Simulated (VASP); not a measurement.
# Ca3Y (I4/mmm) in VASP: single point with r2SCAN

Aim: the single point of Ca3Y with r2SCAN.

All numbers are computed with VASP 6.6.1; they aren't measurements. Logs are shortened: lines on timing, memory, paths and dates and some standing lists are left out, and cuts for length are marked.

## Step 1: The cell of the first run

The structure is tetragonal, space group I4/mmm (No. 139). Conventional cell: a = 5.388 Å, b = 5.388 Å, c = 10.924 Å, α = 90.00°, β = 90.00°, γ = 90.00°. Within 5.0 Å of Ca (site symmetry -4m2) lie 8 Ca at 3.81 to 3.84 Å and 4 Y at 3.84 Å. Within 5.0 Å of Ca (site symmetry 4/mmm) lie 4 Y at 3.81 Å and 8 Ca at 3.84 Å. Within 5.0 Å of Y (site symmetry 4/mmm) lie 12 Ca at 3.81 to 3.84 Å.

## Step 2: Single point, r2SCAN

Input file POSCAR:

```
Ca3Y
1.0
   -2.6942470000      2.6942470000      5.4619680000
    2.6942470000     -2.6942470000      5.4619680000
    2.6942470000      2.6942470000     -5.4619680000
Ca Y
3 1
Direct
    0.7500000000      0.2500000000      0.5000000000
    0.2500000000      0.7500000000      0.5000000000
    0.5000000000      0.5000000000      0.0000000000
    0.0000000000      0.0000000000      0.0000000000
```

Input file INCAR.step1:

```
SYSTEM = Ca3Y
PREC = Accurate
ENCUT = 520
ISMEAR = -1
SIGMA = 0.1
LREAL = .False.
LASPH = .True.
NELM = 60
NBANDS = 28
GGA = PE
ALGO = Normal
EDIFF = 1E-4
LWAVE = .True.
LCHARG = .False.
```

Input file INCAR.step2:

```
SYSTEM = Ca3Y
PREC = Accurate
ENCUT = 520
EDIFF = 1E-7
ISMEAR = -1
SIGMA = 0.1
LREAL = .False.
LASPH = .True.
NELM = 60
ALGO = Normal
ISIF = 2
LWAVE = .False.
LCHARG = .True.
METAGGA = R2SCAN
LMIXTAU = .True.
LELF = .True.
LVHAR = .True.
NBANDS = 28
ISTART = 1
```

Input file KPOINTS:

```
regular mesh
0
Gamma
  6 6 6
  0 0 0
```

Potentials or basis: VASP PAW PBE potentials, release 64 (Ca_sv, Y_sv).

Launch:

```bash
> cat potpaw_PBE.64/Ca_sv/POTCAR potpaw_PBE.64/Y_sv/POTCAR > POTCAR
> cp INCAR.step1 INCAR
> mpirun -np 1 vasp_std > vasp.out
> cp INCAR.step2 INCAR
> mpirun -np 1 vasp_std > vasp.out
```

OUTCAR:

```text
SYSTEM = Ca3Y
   PREC = Accurate
   ENCUT = 520
   EDIFF = 1E-7
   ISMEAR = -1
   LREAL = .False.
   LASPH = .True.
   NELM = 60
   ISIF = 2
   METAGGA = R2SCAN
   ISTART = 1

 ion  position               nearest neighbor table
   1  0.750  0.250  0.500-
   2  0.250  0.750  0.500-
   3  0.500  0.500  0.000-
   4  0.000  0.000  0.000-

  LATTYP: Found a body centered tetragonal cell.
 ALAT       =     5.3884940000
 C/A-ratio  =     2.0272706994

  Lattice vectors:

 A1 = (  -2.6942470000,   2.6942470000,   5.4619680000)
 A2 = (   2.6942470000,  -2.6942470000,   5.4619680000)
 A3 = (   2.6942470000,   2.6942470000,  -5.4619680000)

Analysis of symmetry for initial positions (statically):
=====================================================================
 Subroutine PRICEL returns:
 Original cell was already a primitive cell.

 Routine SETGRP: Setting up the symmetry group for a
 body centered tetragonal supercell.

 Subroutine GETGRP returns: Found 16 space group operations
 (whereof 16 operations were pure point group operations)
 out of a pool of 16 trial point group operations.

The static configuration has the point symmetry D_4h.

Analysis of symmetry for dynamics (positions and initial velocities):
=====================================================================
 Subroutine PRICEL returns:
 Original cell was already a primitive cell.

 Routine SETGRP: Setting up the symmetry group for a
 body centered tetragonal supercell.

 Subroutine GETGRP returns: Found 16 space group operations
 (whereof 16 operations were pure point group operations)
 out of a pool of 16 trial point group operations.

The dynamic configuration has the point symmetry D_4h.

 Subroutine INISYM returns: Found 16 space group operations
 (whereof 16 operations are pure point group operations),
 and found     1 'primitive' translations

----------------------------------------------------------------------------------------

                                     Primitive cell

  volume of cell :     158.5930

  direct lattice vectors                    reciprocal lattice vectors
    -2.694247000  2.694247000  5.461968000     0.000000000  0.185580609  0.091542096
     2.694247000 -2.694247000  5.461968000     0.185580609  0.000000000  0.091542096
     2.694247000  2.694247000 -5.461968000     0.185580609  0.185580609  0.000000000

  length of vectors
     6.659656765  6.659656765  6.659656765     0.206930225  0.206930225  0.262450615

  position of ions in fractional coordinates (direct lattice)
     0.750000000  0.250000000  0.500000000
     0.250000000  0.750000000  0.500000000
     0.500000000  0.500000000  0.000000000
     0.000000000  0.000000000  0.000000000

  ion indices of the primitive-cell ions
   primitive index   ion index
                 1           1
                 2           2
                 3           3
                 4           4

----------------------------------------------------------------------------------------

 KPOINTS: regular mesh

Automatic generation of k-mesh.
 Grid dimensions read from file:
 generate k-points for:    6    6    6

 Generating k-lattice:

  Cartesian coordinates                     Fractional coordinates (reciprocal lattice)
     0.000000000  0.030930102  0.015257016     0.166666667  0.000000000 -0.000000000
     0.030930102  0.000000000  0.015257016     0.000000000  0.166666667 -0.000000000
     0.030930102  0.030930102  0.000000000     0.000000000  0.000000000  0.166666667

  Length of vectors
     0.034488371  0.034488371  0.043741769

  Shift w.r.t. Gamma in fractional coordinates (k-lattice)
     0.000000000  0.000000000  0.000000000

 Subroutine IBZKPT returns following result:
 ===========================================

 Found     30 irreducible k-points:

 Following reciprocal coordinates:
            Coordinates               Weight
  0.000000  0.000000  0.000000      1.000000
  0.166667 -0.000000  0.000000      8.000000
  0.333333  0.000000  0.000000      8.000000
  0.500000 -0.000000  0.000000      4.000000
  0.166667  0.166667  0.000000      8.000000
  0.333333  0.166667  0.000000     16.000000
[... 16 lines left out ...]
 -0.333333 -0.333333  0.166667      8.000000
 -0.166667 -0.333333  0.166667      8.000000
 [... further k-points ...]
   k-points           NKPTS =     30   k-points in BZ     NKDIM =     30   number of bands    NBANDS=     28
   number of dos      NEDOS =    301   number of ions     NIONS =      4
   total plane-waves  NPLWV = 125000
   dimension x,y,z NGX =    50 NGY =   50 NGZ =   50
   dimension x,y,z NGXF=   100 NGYF=  100 NGZF=  100
   ions per type =               3   1
   NGX,Y,Z   is equivalent  to a cutoff of  12.48, 12.48, 12.48 a.u.
   NGXF,Y,Z  is equivalent  to a cutoff of  24.96, 24.96, 24.96 a.u.
 SYSTEM =  Ca3Y
   PREC   = accura    normal or accurate (medium, high low for compatibility)
   ISTART =      1    job   : 0-new  1-cont  2-samecut
   ICHARG =      0    charge: 1-file 2-atom 10-const
   ISPIN  =      1    spin polarized calculation?
   LNONCOLLINEAR =      F non collinear calculations
   LSORBIT =      F    spin-orbit coupling
   LASPH  =      T    aspherical Exc in radial PAW
   ENCUT  =  520.0 eV  38.22 Ry    6.18 a.u.  12.38 12.38 12.38*2*pi/ulx,y,z
   NELM   =     60;   NELMIN=  2; NELMDL=  0     # of ELM steps
   EDIFF  = 0.1E-06   stopping-criterion for ELM
   LREAL  =      F    real-space projection
   EDIFFG = 0.1E-05   stopping-criterion for IOM
   NSW    =      0    number of steps for IOM
   IBRION =     -1    ionic relax: 0-MD 1-quasi-New 2-CG
   NFREE  =      0    steps in history (QN), initial steepest desc. (CG)
   ISIF   =      2    stress and relaxation
   ISYM   =      2    0-nonsym 1-usesym 2-fastsym
   POTIM  = 0.5000    time-step for ionic-motion
   TEBEG  =    0.0;   TEEND  =   0.0 temperature during run
   PSTRESS=    0.0 pullay stress
   NELECT =      41.0000    total number of electrons
   NUPDOWN=      -1.0000    fix difference up-down
   EMIN   =  10.00;   EMAX   =-10.00  energy-range for DOS
   EFERMI =   0.00;   METHOD = LEGACY
   ISMEAR =    -1;   SIGMA  =   0.10  broadening in eV -4-tet -1-fermi 0-gaus
   EFERMI_NEDOS =   21; number of points for ismear=-14 and -15
   IALGO  =     38    algorithm
   IMIX   =      4    mixing-type and parameters
     AMIX     =   0.40;   BMIX     =  1.00
     AMIX_MAG =   1.60;   BMIX_MAG =  1.00
  volume/ion in A,a.u.               =      39.65       267.56
  Fermi-wavevector in a.u.,A,eV,Ry     =   1.042897  1.970790 14.798164  1.087634
  Thomas-Fermi vector in A             =   2.177583
   LORBIT       =      0    0 simple, 1 ext, 2 COOP (PROOUT), +10 PAW based schemes
   METAGGA = R2SCAN    functional components
   LHFCALC =     F    Hartree Fock is set to
   AEXX    =    0.0000 exact exchange contribution
   IVDW    =     0    specifies the selected vdW correction
   LEPSILON=     F    determine dielectric tensor
   LRPA    =     F    only Hartree local field effects (RPA)
 non-spin polarized calculation
  energy-cutoff  :      520.00
  volume of cell :      158.59
 maximum number of plane-waves:      4300
 NGX is ok and might be reduce to    50
   NGX = 25   NGY = 25   NGZ = 25

 number of electron      41.0000003 magnetization

 Free energy of the ion-electron system (eV)
  ---------------------------------------------------
  ext. energy  EPLUGINS =         0.00000000
  ---------------------------------------------------
  free energy    TOTEN  =       -40.91322288 eV

  energy without entropy =      -40.72710315  energy(sigma->0) =      -40.82016302

 E-fermi :   2.2446     XC(G=0):  -8.6579

 val. band max:        2.2183864423   @ k =   0.3333   0.1667   0.1667
 cond. band min:       2.2464667002   @ k =   0.3333   0.3333   0.0000
 fundamental gap:      0.0280802579
 Fermi energy:         2.2445970272

 k-point     1 :       0.0000    0.0000    0.0000
  band No.  band energies     occupation
      1     -43.0185      2.00000
      2     -41.1877      2.00000
      3     -41.1699      2.00000
      4     -41.1666      2.00000
      5     -22.3004      2.00000
      6     -22.3004      2.00000
[... 20 lines left out ...]
     27       4.7947      0.00000
     28       4.8896      0.00000

 k-point     2 :       0.1667   -0.0000    0.0000
  band No.  band energies     occupation
      1     -43.0184      2.00000
      2     -41.1864      2.00000
      3     -41.1704      2.00000
      4     -41.1675      2.00000
      5     -22.3009      2.00000
      6     -22.2998      2.00000
[... 20 lines left out ...]
     27       4.6116      0.00000
     28       4.9169      0.00000

 k-point     3 :       0.3333    0.0000    0.0000
  band No.  band energies     occupation
      1     -43.0184      2.00000
      2     -41.1829      2.00000
      3     -41.1717      2.00000
      4     -41.1696      2.00000
      5     -22.3018      2.00000
      6     -22.2986      2.00000
[... 20 lines left out ...]
     27       4.0930      0.00000
     28       4.9556      0.00000

 k-point     4 :       0.5000   -0.0000    0.0000
  band No.  band energies     occupation
      1     -43.0184      2.00000
      2     -41.1803      2.00000
      3     -41.1734      2.00000
      4     -41.1706      2.00000
      5     -22.3022      2.00000
      6     -22.2980      2.00000
[... 578 lines left out ...]
     27       3.8425      0.00000
     28       4.6214      0.00000

 k-point    23 :      -0.3333   -0.3333    0.1667
  band No.  band energies     occupation
      1     -43.0184      2.00000
      2     -41.1818      2.00000
      3     -41.1741      2.00000
      4     -41.1683      2.00000
      5     -22.3025      2.00000
      6     -22.3003      2.00000
[... 20 lines left out ...]
     27       3.9603      0.00000
     28       4.9110      0.00000

 k-point    24 :      -0.1667   -0.3333    0.1667
  band No.  band energies     occupation
      1     -43.0184      2.00000
      2     -41.1843      2.00000
      3     -41.1725      2.00000
      4     -41.1675      2.00000
      5     -22.3014      2.00000
      6     -22.3004      2.00000
[... 20 lines left out ...]
     27       4.2740      0.00000
     28       4.9283      0.00000

 [... further k-points ...]

------------------------ aborting loop because EDIFF is reached ----------------------------------------

  FORCE on cell =-STRESS in cart. coord.  units (eV):
  Direction    XX          YY          ZZ          XY          YZ          ZX
  --------------------------------------------------------------------------------------
  -------------------------------------------------------------------------------------
  Total        0.3992920      0.3992920      0.3385574      0.0000000      0.0000000      0.0000000
  in kB        4.0338268      4.0338268      3.4202586      0.0000000      0.0000000      0.0000000
  external PRESSURE =       3.8293041 kB  Pullay stress =       0.0000000 kB

 VOLUME and BASIS-vectors are now :
 -----------------------------------------------------------------------------
  energy-cutoff  :      520.00
  volume of cell :      158.59
      direct lattice vectors                 reciprocal lattice vectors
    -2.694247000  2.694247000  5.461968000     0.000000000  0.185580609  0.091542096
     2.694247000 -2.694247000  5.461968000     0.185580609  0.000000000  0.091542096
     2.694247000  2.694247000 -5.461968000     0.185580609  0.185580609  0.000000000

 POSITION                                       TOTAL-FORCE (eV/Angst)
 -----------------------------------------------------------------------------------
      0.00000      2.69425      2.73098         0.000000     -0.000000     -0.000000
      2.69425      0.00000      2.73098        -0.000000      0.000000      0.000000
      0.00000      0.00000      5.46197         0.000000     -0.000000     -0.000000
      0.00000      0.00000      0.00000         0.000000     -0.000000     -0.000000
 -----------------------------------------------------------------------------------
    total drift:                               -0.000000      0.000000     -0.000000

  FREE ENERGIE OF THE ION-ELECTRON SYSTEM (eV)
  ---------------------------------------------------
  free  energy   TOTEN  =       -40.9132228848 eV

  energy  without entropy=      -40.7271031492  energy(sigma->0) =      -40.82016302
```

Wall time 12 min (1 thread of Intel Xeon Platinum 8488C (Sapphire Rapids), shared host); peak memory 0.47 GiB.

Results:

```yaml
Free_energy: -40.9132 eV
Pressure: 0.4 GPa
Band_gap_on_the_k_mesh: zero (an odd number of electrons rules out a gap without spin polarisation)
```

Caveat: the PAW data sets were made with another functional, which shifts forces and pressure a little.
